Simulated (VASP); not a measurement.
# HfZn2 (Fd-3m) in VASP: single point with r2SCAN

Aim: the single point of HfZn2 with r2SCAN.

Program: VASP 6.6.1. These are calculated values, not measurements. Logs are shortened: lines on timing, memory, paths and dates and some standing lists are left out, and cuts for length are marked.

### Step 1. The cell of the first run

It takes space group Fd-3m (No. 227, cubic). Conventional cell: a = 7.303 Å, b = 7.303 Å, c = 7.303 Å, α = 90.00°, β = 90.00°, γ = 90.00°. Hf (site symmetry -43m) has 12 Zn at 3.03 Å and 4 Hf at 3.16 Å within 4.0 Å. Zn (site symmetry -3m) has 6 Zn at 2.58 Å and 6 Hf at 3.03 Å within 3.4 Å.

### Step 2. Single point, r2SCAN

Contents of POSCAR:

```
HfZn2
1.0
    0.0000000000      3.6514090000      3.6514090000
    3.6514090000      0.0000000000      3.6514090000
    3.6514090000      3.6514090000      0.0000000000
Hf Zn
2 4
Direct
    0.0000000000      0.0000000000      0.0000000000
    0.2500000000      0.2500000000      0.2500000000
    0.6250000000      0.6250000000      0.6250000000
    0.1250000000      0.6250000000      0.6250000000
    0.6250000000      0.6250000000      0.1250000000
    0.6250000000      0.1250000000      0.6250000000
```

Contents of INCAR.step1:

```
PREC = Accurate
ENCUT = 520
ISMEAR = 1
SIGMA = 0.0109
LREAL = F
LASPH = T
NELM = 60
NBANDS = 43
GGA = PE
ALGO = Normal
EDIFF = 1E-4
LWAVE = T
LCHARG = F
```

Contents of INCAR.step2:

```
PREC = Accurate
ENCUT = 520
EDIFF = 1E-6
ISMEAR = 1
SIGMA = 0.0109
LREAL = F
LASPH = T
NELM = 60
ALGO = Normal
ISIF = 2
LWAVE = F
LCHARG = T
METAGGA = R2SCAN
LMIXTAU = T
LELF = T
LVHAR = T
NBANDS = 43
ISTART = 1
```

Contents of KPOINTS:

```
regular mesh
0
Gamma
  6 6 6
```

Potentials or basis: VASP PAW PBE potentials, release 64 (Hf_pv, Zn).

Started as:

```console
$ cat potpaw_PBE.64/Hf_pv/POTCAR potpaw_PBE.64/Zn/POTCAR > POTCAR
$ cp INCAR.step1 INCAR
$ mpirun -np 1 vasp_std > vasp.out
$ cp INCAR.step2 INCAR
$ mpirun -np 1 vasp_std > vasp.out
```

OUTCAR:

```text
PREC = Accurate
   ENCUT = 520
   EDIFF = 1E-6
   ISMEAR = 1
   LREAL = F
   LASPH = T
   NELM = 60
   ISIF = 2
   METAGGA = R2SCAN
   ISTART = 1

 ion  position               nearest neighbor table
   1  0.000  0.000  0.000-   3 3.03   3 3.03   3 3.03   4 3.03   5 3.03   6 3.03   6 3.03   4 3.03
                             6 3.03   5 3.03   4 3.03   5 3.03   2 3.16   2 3.16   2 3.16   2 3.16
   2  0.250  0.250  0.250-   4 3.03   5 3.03   6 3.03   3 3.03   3 3.03   3 3.03   4 3.03   4 3.03
                             5 3.03   6 3.03   5 3.03   6 3.03   1 3.16   1 3.16   1 3.16   1 3.16
   3  0.625  0.625  0.625-   4 2.58   5 2.58   6 2.58   5 2.58   6 2.58   4 2.58   1 3.03   2 3.03
                             1 3.03   2 3.03   1 3.03   2 3.03
   4  0.125  0.625  0.625-   3 2.58   5 2.58   6 2.58   3 2.58   5 2.58   6 2.58   1 3.03   2 3.03
                             2 3.03   1 3.03   2 3.03   1 3.03
   5  0.625  0.625  0.125-   3 2.58   3 2.58   4 2.58   6 2.58   6 2.58   4 2.58   1 3.03   2 3.03
                             1 3.03   2 3.03   1 3.03   2 3.03
   6  0.625  0.125  0.625-   3 2.58   5 2.58   3 2.58   4 2.58   5 2.58   4 2.58   1 3.03   2 3.03
                             1 3.03   2 3.03   1 3.03   2 3.03

  LATTYP: Found a face centered cubic cell.
 ALAT       =     7.3028180000

  Lattice vectors:

 A1 = (   0.0000000000,   3.6514090000,   3.6514090000)
 A2 = (   3.6514090000,   0.0000000000,   3.6514090000)
 A3 = (   3.6514090000,   3.6514090000,   0.0000000000)

Analysis of symmetry for initial positions (statically):
=====================================================================
 Subroutine PRICEL returns:
 Original cell was already a primitive cell.

 Routine SETGRP: Setting up the symmetry group for a
 face centered cubic supercell.

 Subroutine GETGRP returns: Found 48 space group operations
 (whereof 24 operations were pure point group operations)
 out of a pool of 48 trial point group operations.

The static configuration has the point symmetry T_d .
 The point group associated with its full space group is O_h .

Analysis of symmetry for dynamics (positions and initial velocities):
=====================================================================
 Subroutine PRICEL returns:
 Original cell was already a primitive cell.

 Routine SETGRP: Setting up the symmetry group for a
 face centered cubic supercell.

 Subroutine GETGRP returns: Found 48 space group operations
 (whereof 24 operations were pure point group operations)
 out of a pool of 48 trial point group operations.

The dynamic configuration has the point symmetry T_d .
 The point group associated with its full space group is O_h .

 Subroutine INISYM returns: Found 48 space group operations
 (whereof 24 operations are pure point group operations),
 and found     1 'primitive' translations

----------------------------------------------------------------------------------------

                                     Primitive cell

  volume of cell :      97.3669

  direct lattice vectors                    reciprocal lattice vectors
     0.000000000  3.651409000  3.651409000    -0.136933441  0.136933441  0.136933441
     3.651409000  0.000000000  3.651409000     0.136933441 -0.136933441  0.136933441
     3.651409000  3.651409000  0.000000000     0.136933441  0.136933441 -0.136933441

  length of vectors
     5.163872130  5.163872130  5.163872130     0.237175678  0.237175678  0.237175678

  position of ions in fractional coordinates (direct lattice)
     0.000000000  0.000000000  0.000000000
     0.250000000  0.250000000  0.250000000
     0.625000000  0.625000000  0.625000000
     0.125000000  0.625000000  0.625000000
     0.625000000  0.625000000  0.125000000
     0.625000000  0.125000000  0.625000000

  ion indices of the primitive-cell ions
   primitive index   ion index
                 1           1
                 2           2
                 3           3
                 4           4
                 5           5
                 6           6

----------------------------------------------------------------------------------------

 KPOINTS: regular mesh

Automatic generation of k-mesh.
 Grid dimensions read from file:
 generate k-points for:    6    6    6

 Generating k-lattice:

  Cartesian coordinates                     Fractional coordinates (reciprocal lattice)
    -0.022822240  0.022822240  0.022822240     0.166666667  0.000000000  0.000000000
     0.022822240 -0.022822240  0.022822240     0.000000000  0.166666667  0.000000000
     0.022822240  0.022822240 -0.022822240     0.000000000  0.000000000  0.166666667

  Length of vectors
     0.039529280  0.039529280  0.039529280

  Shift w.r.t. Gamma in fractional coordinates (k-lattice)
     0.000000000  0.000000000  0.000000000

 Subroutine IBZKPT returns following result:
 ===========================================

 Found     16 irreducible k-points:

 Following reciprocal coordinates:
            Coordinates               Weight
  0.000000  0.000000  0.000000      1.000000
  0.166667  0.000000  0.000000      8.000000
  0.333333  0.000000  0.000000      8.000000
  0.500000  0.000000  0.000000      4.000000
  0.166667  0.166667  0.000000      6.000000
  0.333333  0.166667  0.000000     24.000000
[... 8 lines left out ...]
 -0.333333  0.333333  0.166667     24.000000
 -0.333333  0.500000  0.166667     12.000000
   k-points           NKPTS =     16   k-points in BZ     NKDIM =     16   number of bands    NBANDS=     43
   number of dos      NEDOS =    301   number of ions     NIONS =      6
   total plane-waves  NPLWV =  64000
   dimension x,y,z NGX =    40 NGY =   40 NGZ =   40
   dimension x,y,z NGXF=    80 NGYF=   80 NGZF=   80
   ions per type =               2   4
   NGX,Y,Z   is equivalent  to a cutoff of  12.88, 12.88, 12.88 a.u.
   NGXF,Y,Z  is equivalent  to a cutoff of  25.76, 25.76, 25.76 a.u.
 SYSTEM =  unknown system
   PREC   = accura    normal or accurate (medium, high low for compatibility)
   ISTART =      1    job   : 0-new  1-cont  2-samecut
   ICHARG =      0    charge: 1-file 2-atom 10-const
   ISPIN  =      1    spin polarized calculation?
   LNONCOLLINEAR =      F non collinear calculations
   LSORBIT =      F    spin-orbit coupling
   LASPH  =      T    aspherical Exc in radial PAW
   ENCUT  =  520.0 eV  38.22 Ry    6.18 a.u.   9.60  9.60  9.60*2*pi/ulx,y,z
   NELM   =     60;   NELMIN=  2; NELMDL=  0     # of ELM steps
   EDIFF  = 0.1E-05   stopping-criterion for ELM
   LREAL  =      F    real-space projection
   EDIFFG = 0.1E-04   stopping-criterion for IOM
   NSW    =      0    number of steps for IOM
   IBRION =     -1    ionic relax: 0-MD 1-quasi-New 2-CG
   NFREE  =      0    steps in history (QN), initial steepest desc. (CG)
   ISIF   =      2    stress and relaxation
   ISYM   =      2    0-nonsym 1-usesym 2-fastsym
   POTIM  = 0.5000    time-step for ionic-motion
   TEBEG  =    0.0;   TEEND  =   0.0 temperature during run
   PSTRESS=    0.0 pullay stress
   NELECT =      68.0000    total number of electrons
   NUPDOWN=      -1.0000    fix difference up-down
   EMIN   =  10.00;   EMAX   =-10.00  energy-range for DOS
   EFERMI =   0.00;   METHOD = LEGACY
   ISMEAR =     1;   SIGMA  =   0.01  broadening in eV -4-tet -1-fermi 0-gaus
   EFERMI_NEDOS =   21; number of points for ismear=-14 and -15
   IALGO  =     38    algorithm
   IMIX   =      4    mixing-type and parameters
     AMIX     =   0.40;   BMIX     =  1.00
     AMIX_MAG =   1.60;   BMIX_MAG =  1.00
  volume/ion in A,a.u.               =      16.23       109.51
  Fermi-wavevector in a.u.,A,eV,Ry     =   1.452471  2.744771 28.703811  2.109671
  Thomas-Fermi vector in A             =   2.569849
   LORBIT       =      0    0 simple, 1 ext, 2 COOP (PROOUT), +10 PAW based schemes
   METAGGA = R2SCAN    functional components
   LHFCALC =     F    Hartree Fock is set to
   AEXX    =    0.0000 exact exchange contribution
   IVDW    =     0    specifies the selected vdW correction
   LEPSILON=     F    determine dielectric tensor
   LRPA    =     F    only Hartree local field effects (RPA)
 non-spin polarized calculation
 Methfessel and Paxton  Order N= 1 SIGMA  =   0.01
  energy-cutoff  :      520.00
  volume of cell :       97.37
 maximum number of plane-waves:      2685
 NGX is ok and might be reduce to    40
   NGX = 19   NGY = 19   NGZ = 19

 number of electron      68.0000008 magnetization

 Free energy of the ion-electron system (eV)
  ---------------------------------------------------
  ext. energy  EPLUGINS =         0.00000000
  ---------------------------------------------------
  free energy    TOTEN  =      -127.42307928 eV

  energy without entropy =     -127.42292878  energy(sigma->0) =     -127.42302911

 E-fermi :   3.8872     XC(G=0): -12.9483

 val. band max:        3.8280167344   @ k =   0.5000   0.1667   0.0000
 cond. band min:       3.8918451259   @ k =   0.5000   0.3333   0.0000
 fundamental gap:      0.0638283915
 Fermi energy:         3.8871882084

 k-point     1 :       0.0000    0.0000    0.0000
  band No.  band energies     occupation
      1     -27.9532      2.00000
      2     -27.9532      2.00000
      3     -27.9532      2.00000
      4     -27.7248      2.00000
      5     -27.7248      2.00000
      6     -27.7248      2.00000
[... 35 lines left out ...]
     42       8.3689      0.00000
     43      10.7715      0.00000

 k-point     2 :       0.1667    0.0000    0.0000
  band No.  band energies     occupation
      1     -27.9598      2.00000
      2     -27.9598      2.00000
      3     -27.9520      2.00000
      4     -27.7277      2.00000
      5     -27.7181      2.00000
      6     -27.7181      2.00000
[... 35 lines left out ...]
     42       8.2434      0.00000
     43       9.5081      0.00000

 k-point     3 :       0.3333    0.0000    0.0000
  band No.  band energies     occupation
      1     -27.9720      2.00000
      2     -27.9720      2.00000
      3     -27.9510      2.00000
      4     -27.7323      2.00000
      5     -27.7058      2.00000
      6     -27.7058      2.00000
[... 551 lines left out ...]
      6     -27.6744      2.00000
[... 35 lines left out ...]
     42       9.4649      0.00000
     43       9.7849      0.00000

 k-point    16 :      -0.3333    0.5000    0.1667
  band No.  band energies     occupation
      1     -28.0042      2.00000
      2     -28.0042      2.00000
      3     -27.8419      2.00000
      4     -27.8419      2.00000
      5     -27.6752      2.00000
      6     -27.6752      2.00000
[... 35 lines left out ...]
     42       9.2236      0.00000
     43      10.3159      0.00000

------------------------ aborting loop because EDIFF is reached ----------------------------------------

  FORCE on cell =-STRESS in cart. coord.  units (eV):
  Direction    XX          YY          ZZ          XY          YZ          ZX
  --------------------------------------------------------------------------------------
  -------------------------------------------------------------------------------------
  Total       -0.6211351     -0.6211351     -0.6211351      0.0000000      0.0000000      0.0000000
  in kB      -10.2208083    -10.2208083    -10.2208083      0.0000000      0.0000000      0.0000000
  external PRESSURE =     -10.2208083 kB  Pullay stress =       0.0000000 kB

 VOLUME and BASIS-vectors are now :
 -----------------------------------------------------------------------------
  energy-cutoff  :      520.00
  volume of cell :       97.37
      direct lattice vectors                 reciprocal lattice vectors
     0.000000000  3.651409000  3.651409000    -0.136933441  0.136933441  0.136933441
     3.651409000  0.000000000  3.651409000     0.136933441 -0.136933441  0.136933441
     3.651409000  3.651409000  0.000000000     0.136933441  0.136933441 -0.136933441

 POSITION                                       TOTAL-FORCE (eV/Angst)
 -----------------------------------------------------------------------------------
      0.00000      0.00000      0.00000         0.000000      0.000000      0.000000
      1.82570      1.82570      1.82570        -0.000000     -0.000000     -0.000000
      4.56426      4.56426      4.56426        -0.000000     -0.000000     -0.000000
      4.56426      2.73856      2.73856        -0.000000     -0.000000     -0.000000
      2.73856      2.73856      4.56426        -0.000000     -0.000000     -0.000000
      2.73856      4.56426      2.73856        -0.000000     -0.000000     -0.000000
 -----------------------------------------------------------------------------------
    total drift:                                0.000000      0.000000      0.000000

  FREE ENERGIE OF THE ION-ELECTRON SYSTEM (eV)
  ---------------------------------------------------
  free  energy   TOTEN  =      -127.4230792776 eV

  energy  without entropy=     -127.4229287764  energy(sigma->0) =     -127.42302911
```

Wall time 4.1 min (1 thread of Intel Xeon Platinum 8259CL at 2.50GHz (Skylake/Cascade Lake), shared host); peak memory 0.28 GiB.

Results:

| Property | Result |
| --- | --- |
| Free energy | -127.4231 eV |
| Pressure | -1.0 GPa |
| Band gap on the k mesh | zero (bands 34 and 35 overlap by 1.60 eV) |

Caveat: the PAW data sets were made with another functional, which shifts forces and pressure a little; spin-orbit coupling is left out, which moves the levels of the heavy elements.
